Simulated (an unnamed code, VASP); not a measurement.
# CsBr: VASP beside the unnamed code

Wanted: the spread between two codes on one cell, functional and k mesh. The cell is taken from a series of runs on this material, whose earlier steps may have relaxed, scaled, displaced or heated it; both programs get it as it stands.

Method: plane waves, with VASP 6.6.1 beside it; PBE0, in the unnamed code.

**1. The structure**

It takes space group Pm-3m (No. 221, cubic). The conventional cell has a = 4.326 Å, b = 4.326 Å, c = 4.326 Å, α = 90.00°, β = 90.00°, γ = 90.00°. Nearest to Cs lie 8 Br at 3.75 Å. Br has 8 Cs at 3.75 Å nearest. Farther neighbours and most contacts between anions are not listed.

**2. The unnamed code: single point, PBE0**

The unnamed code runs on its default PAW (the set named soft_2) files.

A single point takes one fixed geometry, so differences don't come from the geometry; what else differs is listed under the comparison.

The input, input.yaml:

```yaml
crystal:
  lattice:
    - [4.32562222, 0.0, 0.0]
    - [0.0, 4.32562222, 0.0]
    - [0.0, 0.0, 4.32562222]
  atoms:
    - { symbol: Cs, position: [0.0, 0.0, 0.0] }
    - { symbol: Br, position: [0.5, 0.5, 0.5] }
kpoints:
  mp_grid: { grid: [4, 4, 4] }
  band_path:
    path: [[0.0, 0.0, 0.0], [0.0, 0.5, 0.0], [0.5, 0.5, 0.0], [0.5, 0.5, 0.5]]
    npoints: 1
hamiltonian:
  xc: pbe0
scf:
  occupations: { method: gaussian, width: 0.02 }
  n_extra_bands: 5
output:
  eigenvalues: true
  populations: true
```

Run with:

```console
> dft run input.yaml --threads 4 --pin off --max-ram 16384MiB --backend cpu --events-out ev --progress --plain --runs-dir out
```

Numbers of over 12 decimals in the logs are rounded to 6 here.

Log:

```text
scf.n_extra_bands = 5 over 8 filled bands (N_el = 16.0): the run solves 13 bands
Engine: dft, aarch64-unknown-linux-gnu
Pseudopotentials: kind: paw
Pseudopotential: Cs, paw, valence charge 9, recommended cutoff 420 eV (normal), Cs.paw
Pseudopotential: Br, paw, valence charge 7, recommended cutoff 420 eV (normal), Br.paw
Functional definition: PBE0
  parameter a = 0.25
  parameter kappa = 0.804
  parameter beta = 0.066725
  exchange = (1 - a)*pbe_x(kappa = kappa, mu = beta*pi^2/3) + a*exact_x
  correlation = pbe_c(beta = beta)
Crystal: 2 atoms, lattice volume = 80.937 Å³
Basis set: ecut = 420 eV, 1575 PW (Γ)
Bands: 13, of which v1, the nominal top of the filled ones, is band 8 counted from 1 (7 counted from 0)
Symmetry: 48 space group operations
Space group: Pm-3m (ITA 221), of the structure as read, at distance tolerance 4.3e-5 Å
k-points: 10 of 64
Non-local potential: Cs, projectors of the file, l = 0: 3, l = 1: 2, l = 2: 2, l = 3: 2
Non-local potential: Br, projectors of the file, l = 0: 2, l = 1: 2, l = 2: 2
PAW form: soft (Blöchl's): semilocal exchange-correlation on the pseudo side does not see the compensation charge
PAW frozen core: Cs, regenerated for the run's functional, and the local potential with it (the file was generated under x = pbe(κ = 0.804, μ = 0.219515), c = pbe(β = 0.066725))
PAW frozen core: Br, regenerated for the run's functional, and the local potential with it (the file was generated under x = pbe(κ = 0.804, μ = 0.219515), c = pbe(β = 0.066725))
PAW one-centre angular grid: Cs, 194 points (default); XC on 64 Gauss nodes
PAW one-centre angular grid: Br, 110 points (default); XC on 64 Gauss nodes
Initial density: superposition of atomic densities (neutral atoms: chi_scale 0, normalization atom), corrected by the library's trained network
Initial wavefunctions: pseudopotential atomic-orbital guess
Functional: x = pbe(κ = 0.804, μ = 0.219515), c = pbe(β = 0.066725), warm-up for x = 0.75 pbe(κ = 0.804, μ = 0.219515) + 0.25 exact, c = pbe(β = 0.066725)
SCF iter   1: F=—  HF=-8457.471515 eV  |F-HF|=—  |Δ(HF+E_count)|=         —  Δρ=1.08e-3  dr2=1.53e-3  ethr=1.77e-3  ⟨swp⟩=2.3  Hψ=1031  notcnv=0
preconditioner: auto → none  [insulator: Δε(μ)=4.402 eV  Ē_g=12.017 eV  σ=0.020 eV  W_gap=1.00  n_scr=18 (ndim 8)  ℏωp=15.4 eV  f_vac=0.000  D(μ)=0.00/eV (n_scr^D=0)]
iter 2 solved again at ethr=2.05e-7 eV; its pass at ethr=9.54e-6 eV (dr2=3.28e-5 eV) is discarded
SCF iter   2: F=-8457.471359 eV  HF=-8457.471290 eV  |F-HF|=6.91e-5  |Δ(HF+E_count)|=   2.24e-4  Δρ=1.85e-4  dr2=3.12e-5  ethr=2.05e-7  ⟨swp⟩=3.9  Hψ=713  notcnv=0  defer=2
SCF 1 stopped early in 2 iterations: F = -8457.471359 eV  dr2 = 3.12e-5
  greatest PAW one-centre occupation: 0.925 electrons in one spin orbital (limit 2), on the Cs atom at site 0 (counted from 0), in its partial waves of l = 0
Initial density: handed on by an earlier stage of this run
Initial wavefunctions: those handed on with the density
Functional: x = 0.75 pbe(κ = 0.804, μ = 0.219515) + 0.25 exact, c = pbe(β = 0.066725)
Frozen-core exchange: fock
SCF iter   1: F=—  HF=-8463.383696 eV  |F-HF|=—  |Δ(HF+E_count)|=         —  Δρ=2.46e-3  dr2=4.93e-3  ethr=1.95e-6  ⟨swp⟩=9.3  Hψ=751  notcnv=0
preconditioner: auto → none  [insulator: Δε(μ)=6.322 eV  Ē_g=14.355 eV  σ=0.020 eV  W_gap=1.00  n_scr=18 (ndim 8)  ℏωp=15.4 eV  f_vac=0.000  D(μ)=0.00/eV (n_scr^D=0)]
SCF iter   2: F=—  HF=-8463.381809 eV  |F-HF|=—  |Δ(HF+E_count)|=   1.89e-3  Δρ=1.06e-3  dr2=8.57e-4  ethr=1.95e-6  ⟨swp⟩=3.9  Hψ=407  notcnv=0
SCF iter   3: F=—  HF=-8463.384292 eV  |F-HF|=—  |Δ(HF+E_count)|=   2.48e-3  Δρ=4.42e-4  dr2=2.19e-4  ethr=1.95e-6  ⟨swp⟩=3.6  Hψ=299  notcnv=0  defer=1
SCF iter   4: F=—  HF=-8463.384226 eV  |F-HF|=—  |Δ(HF+E_count)|=   6.59e-5  Δρ=6.04e-5  dr2=8.56e-6  ethr=1.25e-6  ⟨swp⟩=3.0  Hψ=237  notcnv=0
SCF iter   5: F=—  HF=-8463.384265 eV  |F-HF|=—  |Δ(HF+E_count)|=   3.90e-5  Δρ=4.10e-5  dr2=2.95e-6  ethr=1.76e-8  ⟨swp⟩=4.5  Hψ=363  notcnv=0
SCF iter   6: F=-8463.384264 eV  HF=-8463.384264 eV  |F-HF|=1.19e-8  |Δ(HF+E_count)|=   5.78e-7  Δρ=9.28e-6  dr2=3.04e-7  ethr=1.68e-8  ⟨swp⟩=3.0  Hψ=244  notcnv=0
SCF 2 stopped early in 6 iterations: F = -8463.384264 eV  dr2 = 3.04e-7
  greatest PAW one-centre occupation: 0.927 electrons in one spin orbital (limit 2), on the Cs atom at site 0 (counted from 0), in its partial waves of l = 0
hybrid outer 1: dexx = +3.247e-3 eV, tail = 1.14e-5 eV
Frozen-core exchange: fock
SCF iter   1: F=—  HF=-8463.384605 eV  |F-HF|=—  |Δ(HF+E_count)|=         —  Δρ=2.97e-5  dr2=2.23e-7  ethr=3.57e-7  ⟨swp⟩=4.0  Hψ=359  notcnv=0
preconditioner: auto → none  [insulator: Δε(μ)=6.295 eV  Ē_g=14.350 eV  σ=0.020 eV  W_gap=1.00  n_scr=18 (ndim 8)  ℏωp=15.4 eV  f_vac=0.000  D(μ)=0.00/eV (n_scr^D=0)]
SCF iter   2: F=-8463.384605 eV  HF=-8463.384605 eV  |F-HF|=7.51e-9  |Δ(HF+E_count)|=   7.43e-8  Δρ=9.66e-6  dr2=4.18e-8  ethr=1.34e-9  ⟨swp⟩=4.1  Hψ=293  notcnv=0
SCF 3 converged in 2 iterations: F = -8463.384605 eV  dr2 = 4.18e-8
hybrid outer 2: dexx = +2.257e-7 eV, tail = 9.89e-8 eV, Δε = 6.77e-4 eV (about 5.43e-5 eV left of the loop's levels)
NSCF: frozen V_eff on 4 k-points
hybrid SCF converged: 2 outer / 8 inner (+2 warm-up), last move |dexx| = 2.26e-7 eV, tail = 9.89e-8 eV
Stability not checked: this state was not tested for a lower state beside it, because the functional holds exact exchange (a hybrid, or Hartree-Fock), whose exchange loop this test does not read (fock_operator; see scf.lower_state_search)
Free energy (F): -8463.384605 eV
Frozen-core exchange: fock
Harris-Foulkes:  -8463.384605 eV  (|F-HF|=7.51e-9)
Internal energy: -8463.384605 eV  (E = F + TS)
E sigma→0 (E₀):  -8463.384605 eV
Fermi energy:    4.802278 eV
--- Per-component energies (eV) ---
  E_band       = -87.127159
  E_kinetic    = 276.220824
  E_local      = -423.262019  (includes V_loc(G=0)·N_el)
  E_nonlocal   = 99.981229
  E_hartree    = 125.133735
  E_xc         = -337.546692
  E_vxc        = -179.117128  (∫ρ·V_xc dr)
  E_exx        = -36.056815  (= α·E_x^exact, valence–valence)
  E_paw        = -7385.231983  (= ΣΔE_a)
  E_vpaw       = -39.105808  (= ΣTr[D̂ρ^β])
  E_aug_tail   = -0.000002  (compensation charges beyond the density's cutoff)
  E_ewald      = -782.117182
  E_core_change = -0.505701  (= ΣΔE_core)
  E_smearing   = -0.000000  (= −TS)
  E_closure    = 0.000000  (closes the sum)
  Σ components = -8463.384605   (vs F -8463.384605, Δ=0.00e0)
--- Band table (eV; the first three rows and the last of 10) ---
  k-point 0: bands = [... 4 lower, -5.0713, 1.6508, 1.6508, 1.6508, 7.9496, 8.4704, 8.4704, 12.8598, ... 1 higher]
  k-point 1: bands = [... 4 lower, -5.0173, 0.8949, 1.5531, 1.5531, 8.8724, 9.2605, 9.7300, 12.5791, ... 1 higher]
  k-point 2: bands = [... 4 lower, -4.9615, 0.2949, 1.4513, 1.4513, 9.5398, 10.8543, 11.2351, 11.7465, ... 1 higher]
  k-point 9: bands = [... 4 lower, -5.4685, 0.4519, 0.4519, 0.4519, 11.9656, 11.9656, 11.9656, 12.6641, ... 1 higher]
--- Löwdin populations: 2 sites ---
  site symbol       q [e]
     0     Cs      8.2401
     1     Br      7.6936
  spilling = 0.004144 (of n_electrons = 16.000000)
```

Wall time 10 s (4 threads of Arm Neoverse V2, shared host); peak memory 1.2 GiB.

In the SCF lines HF is the Harris–Foulkes energy and dr2 the Hartree energy of the density residual, in eV; the loop may stop once dr2 is under the threshold and the program's other checks hold. Hψ counts applications of the Hamiltonian.

**3. VASP: single point, PBE0**

The same cell, functional, mesh and smearing now go to VASP, with its own data sets.

Lines of VASP's logs that name or quote its potential files are left out.

The run reads the wave functions of an earlier VASP run, which isn't shown here.

The input, INCAR:

```
SYSTEM = CsBr
PREC = Accurate
ENCUT = 400
EDIFF = 1E-06
NELM = 100
ISMEAR = 0
SIGMA = 0.02
LREAL = .FALSE.
ALGO = Normal
LHFCALC = .TRUE.
AEXX = 0.25
GGA = PE
LASPH = .TRUE.
NBANDS = 14
PRECFOCK = Fast
LORBIT = 11
LWAVE = .FALSE.
LCHARG = .FALSE.
KPAR = 8
ISIF = 2
```

The input, POSCAR:

```
CsBr
1.0
    4.3256222200      0.0000000000      0.0000000000
    0.0000000000      4.3256222200      0.0000000000
    0.0000000000      0.0000000000      4.3256222200
Cs Br
1 1
Direct
    0.0000000000      0.0000000000      0.0000000000
    0.5000000000      0.5000000000      0.5000000000
```

The input, KPOINTS:

```
Automatic mesh
0
Gamma
4 4 4
0 0 0
```

Potentials, in the order of the species: Cs_sv and Br (PBE family, release 64).

Run with:

```console
> mpirun -np 8 vasp_std
```

Log:

```text
[banner, memory and clock lines left out]
running    8 mpi-ranks, on    1 nodes
 distrk:  each k-point on    1 cores,    8 groups
 distr:  one band on    1 cores,    1 groups

 POSCAR found type information on POSCAR CsBr
 POSCAR found :  2 types and       2 ions
|                                                                             |
|           W    W    AA    RRRRR   N    N  II  N    N   GGGG   !!!           |
|           W    W   A  A   R    R  NN   N  II  NN   N  G    G  !!!           |
|           W    W  A    A  R    R  N N  N  II  N N  N  G       !!!           |
|           W WW W  AAAAAA  RRRRR   N  N N  II  N  N N  G  GGG   !            |
|           WW  WW  A    A  R   R   N   NN  II  N   NN  G    G                |
|           W    W  A    A  R    R  N    N  II  N    N   GGGG   !!!           |
|                                                                             |
|     For optimal performance we recommend to set                             |
|       NCORE = 2 up to number-of-cores-per-socket                            |
|     NCORE specifies how many cores store one orbital (NPAR=cpu/NCORE).      |
|     This setting can greatly improve the performance of VASP for DFT.       |
|     The default, NCORE=1 might be grossly inefficient on modern             |
|     multi-core architectures or massively parallel machines. Do your        |
|     Unfortunately you need to use the default for GW and RPA                |
|     calculations (for HF NCORE is supported but not extensively tested      |
|     yet).                                                                   |
|                                                                             |

 LDA part: xc-table for (Slater+PW92), standard interpolation
 found WAVECAR, reading the header
 POSCAR, INCAR and KPOINTS ok, starting setup
 FFT: planning ... GRIDC
 FFT: planning ... GRID_SOFT
 FFT: planning ... GRID
 reading WAVECAR
 the WAVECAR file was read successfully
 initial charge from wavefunction
 entering main loop
       N       E                     dE             d eps       ncg     rms          rms(c)
DAV:   1    -0.752628119498E+01   -0.75263E+01   -0.34903E-01   280   0.445E+00    0.105E+00
DAV:   2    -0.752885472849E+01   -0.25735E-02   -0.64093E-03   304   0.522E-01    0.681E-01
DAV:   3    -0.752802551143E+01    0.82922E-03   -0.66798E-04   310   0.175E-01    0.405E-01
DAV:   4    -0.752778731962E+01    0.23819E-03   -0.25171E-04   298   0.105E-01    0.239E-01
DAV:   5    -0.752772448496E+01    0.62835E-04   -0.59104E-05   316   0.533E-02    0.141E-01
DAV:   6    -0.752770531352E+01    0.19171E-04   -0.12177E-05   310   0.272E-02    0.827E-02
DAV:   7    -0.752769993653E+01    0.53770E-05   -0.34521E-06   334   0.159E-02    0.485E-02
DAV:   8    -0.752769903862E+01    0.89792E-06   -0.10993E-06   212   0.979E-03
   1 F= -.75276990E+01 E0= -.75276990E+01  d E =-.139839E-14
```

Parts of OUTCAR (step 3):

```text
ion  position               nearest neighbor table
   1  0.000  0.000  0.000-
   2  0.500  0.500  0.500-

  LATTYP: Found a simple cubic cell.
 ALAT       =     4.3256222200

 Subroutine GETGRP returns: Found 48 space group operations
 (whereof 48 operations were pure point group operations)

The static configuration has the point symmetry O_h .

 Found     10 irreducible k-points:

   k-points           NKPTS =     10   k-points in BZ     NKDIM =     64   number of bands    NBANDS=     14

   dimension x,y,z NGX =    28 NGY =   28 NGZ =   28
   dimension x,y,z NGXF=    56 NGYF=   56 NGZF=   56

   ENCUT  =  400.0 eV  29.40 Ry    5.42 a.u.   7.05  7.05  7.05*2*pi/ulx,y,z

   NELECT =      16.0000    total number of electrons

 k-points in reciprocal lattice and weights: Automatic mesh
   0.00000000  0.00000000  0.00000000       0.016
   0.25000000  0.00000000  0.00000000       0.094
   0.50000000  0.00000000  0.00000000       0.047
   0.25000000  0.25000000  0.00000000       0.188
   0.50000000  0.25000000  0.00000000       0.188
   0.50000000  0.50000000  0.00000000       0.047
   0.25000000  0.25000000  0.25000000       0.125
   0.50000000  0.25000000  0.25000000       0.188
   0.50000000  0.50000000  0.25000000       0.094
   0.50000000  0.50000000  0.50000000       0.016

  exchange ACFDT corr.  =         0.00000000  see jH, gK, PRB 81, 115126

 average (electrostatic) potential at core
       1 -44.6708       2 -59.5578

 E-fermi :  -1.5658

 k-point     1 :       0.0000    0.0000    0.0000
  band No.  band energies     occupation
    ...
      4      -8.4064      2.00000
      5      -8.4064      2.00000
      6      -1.6768      2.00000
      7      -1.6768      2.00000
      8      -1.6768      2.00000
      9       4.6273      0.00000
     10       5.1575      0.00000
     11       5.1575      0.00000
     12       9.5483      0.00000
     13       9.5483      0.00000
    ...

 k-point     2 :       0.2500    0.0000    0.0000
  band No.  band energies     occupation
    ...
      4      -8.3529      2.00000
      5      -8.3529      2.00000
      6      -2.4305      2.00000
      7      -1.7751      2.00000
      8      -1.7751      2.00000
      9       5.5634      0.00000
     10       5.9354      0.00000
     11       6.4247      0.00000
     12       9.2871      0.00000
     13       9.2871      0.00000
    ...

 k-point     3 :       0.5000    0.0000    0.0000
  band No.  band energies     occupation
    ...
      4      -8.2975      2.00000
      5      -8.2975      2.00000
      6      -3.0285      2.00000
      7      -1.8775      2.00000
      8      -1.8775      2.00000
      9       6.2272      0.00000
     10       7.5354      0.00000
     11       7.9072      0.00000
     12       8.5855      0.00000
     13       9.2779      0.00000
    ...

  Total        0.0928012      0.0928012      0.0928012      0.0000000     -0.0000000     -0.0000000
  in kB        1.8370393      1.8370393      1.8370393      0.0000000     -0.0000000     -0.0000000
  external PRESSURE =       1.8370393 kB  Pullay stress =       0.0000000 kB

  energy-cutoff  :      400.00
  volume of cell :       80.94
      direct lattice vectors                 reciprocal lattice vectors
     4.325622220  0.000000000  0.000000000     0.231180614  0.000000000  0.000000000
     0.000000000  4.325622220  0.000000000     0.000000000  0.231180614  0.000000000
     0.000000000  0.000000000  4.325622220     0.000000000  0.000000000  0.231180614

 POSITION                                       TOTAL-FORCE (eV/Angst)
 -----------------------------------------------------------------------------------
      0.00000      0.00000      0.00000         0.000000      0.000000      0.000000
      2.16281      2.16281      2.16281         0.000000      0.000000      0.000000
 -----------------------------------------------------------------------------------
    total drift:                               -0.000000     -0.000000     -0.000000

  FREE ENERGIE OF THE ION-ELECTRON SYSTEM (eV)
  ---------------------------------------------------
  free  energy   TOTEN  =        -7.5276990386 eV

  energy  without entropy=       -7.5276990386  energy(sigma->0) =       -7.52769904

 total charge
# of ion       s       p       d       tot
------------------------------------------
    1        2.137   4.739   0.024   6.900
    2        1.594   3.318   0.001   4.914
--------------------------------------------------
tot          3.731   8.057   0.025  11.814

[... 3 further parts left out ...]
```

The run ends at a pressure of 0.18 GPa.

**4. Differences**

Known differences besides the potentials themselves: exact exchange at q = 0 is treated differently, which shows on coarse meshes; VASP keeps PBE cores, the unnamed code makes them for the functional; the cutoff is 420 eV in the unnamed code and 400 eV in VASP; VASP takes a coarser grid for exact exchange (PRECFOCK = Fast). Total energies have different zeros and are not compared.

The two programs side by side:

```
              quantity  unnamed  VASP  difference
gap on the k mesh (eV)   6.295  6.296      -0.002
```

A gap on the mesh is an upper bound, since the band edges may lie between its points.

**5. Summary of results**

```yaml
difference_in_gap_on_the_k_mesh_single_point_pbe0: -0.0017 eV
```

In words: The difference in gap on the k mesh is -0.0017 eV (single point, PBE0), within the 0.08 eV picked in this series as the mark of a large difference. How closely two codes agree says nothing of how well the functional describes the real material.

[Lines on the potential files, build, host, timing and source positions are cut from VASP's logs without a mark.]

[Logs are printed without paths, hosts, clocks, repeated set-up lines and the standing remarks that a program may print on its own settings, such as how far it seeks lower states.]

[Hosts, paths, dates, database ids (printed as entryN), source tags and the programs' standing remarks are cut or masked in the printed files.]

[VASP runs that did not converge can be left out without a line of their own.]
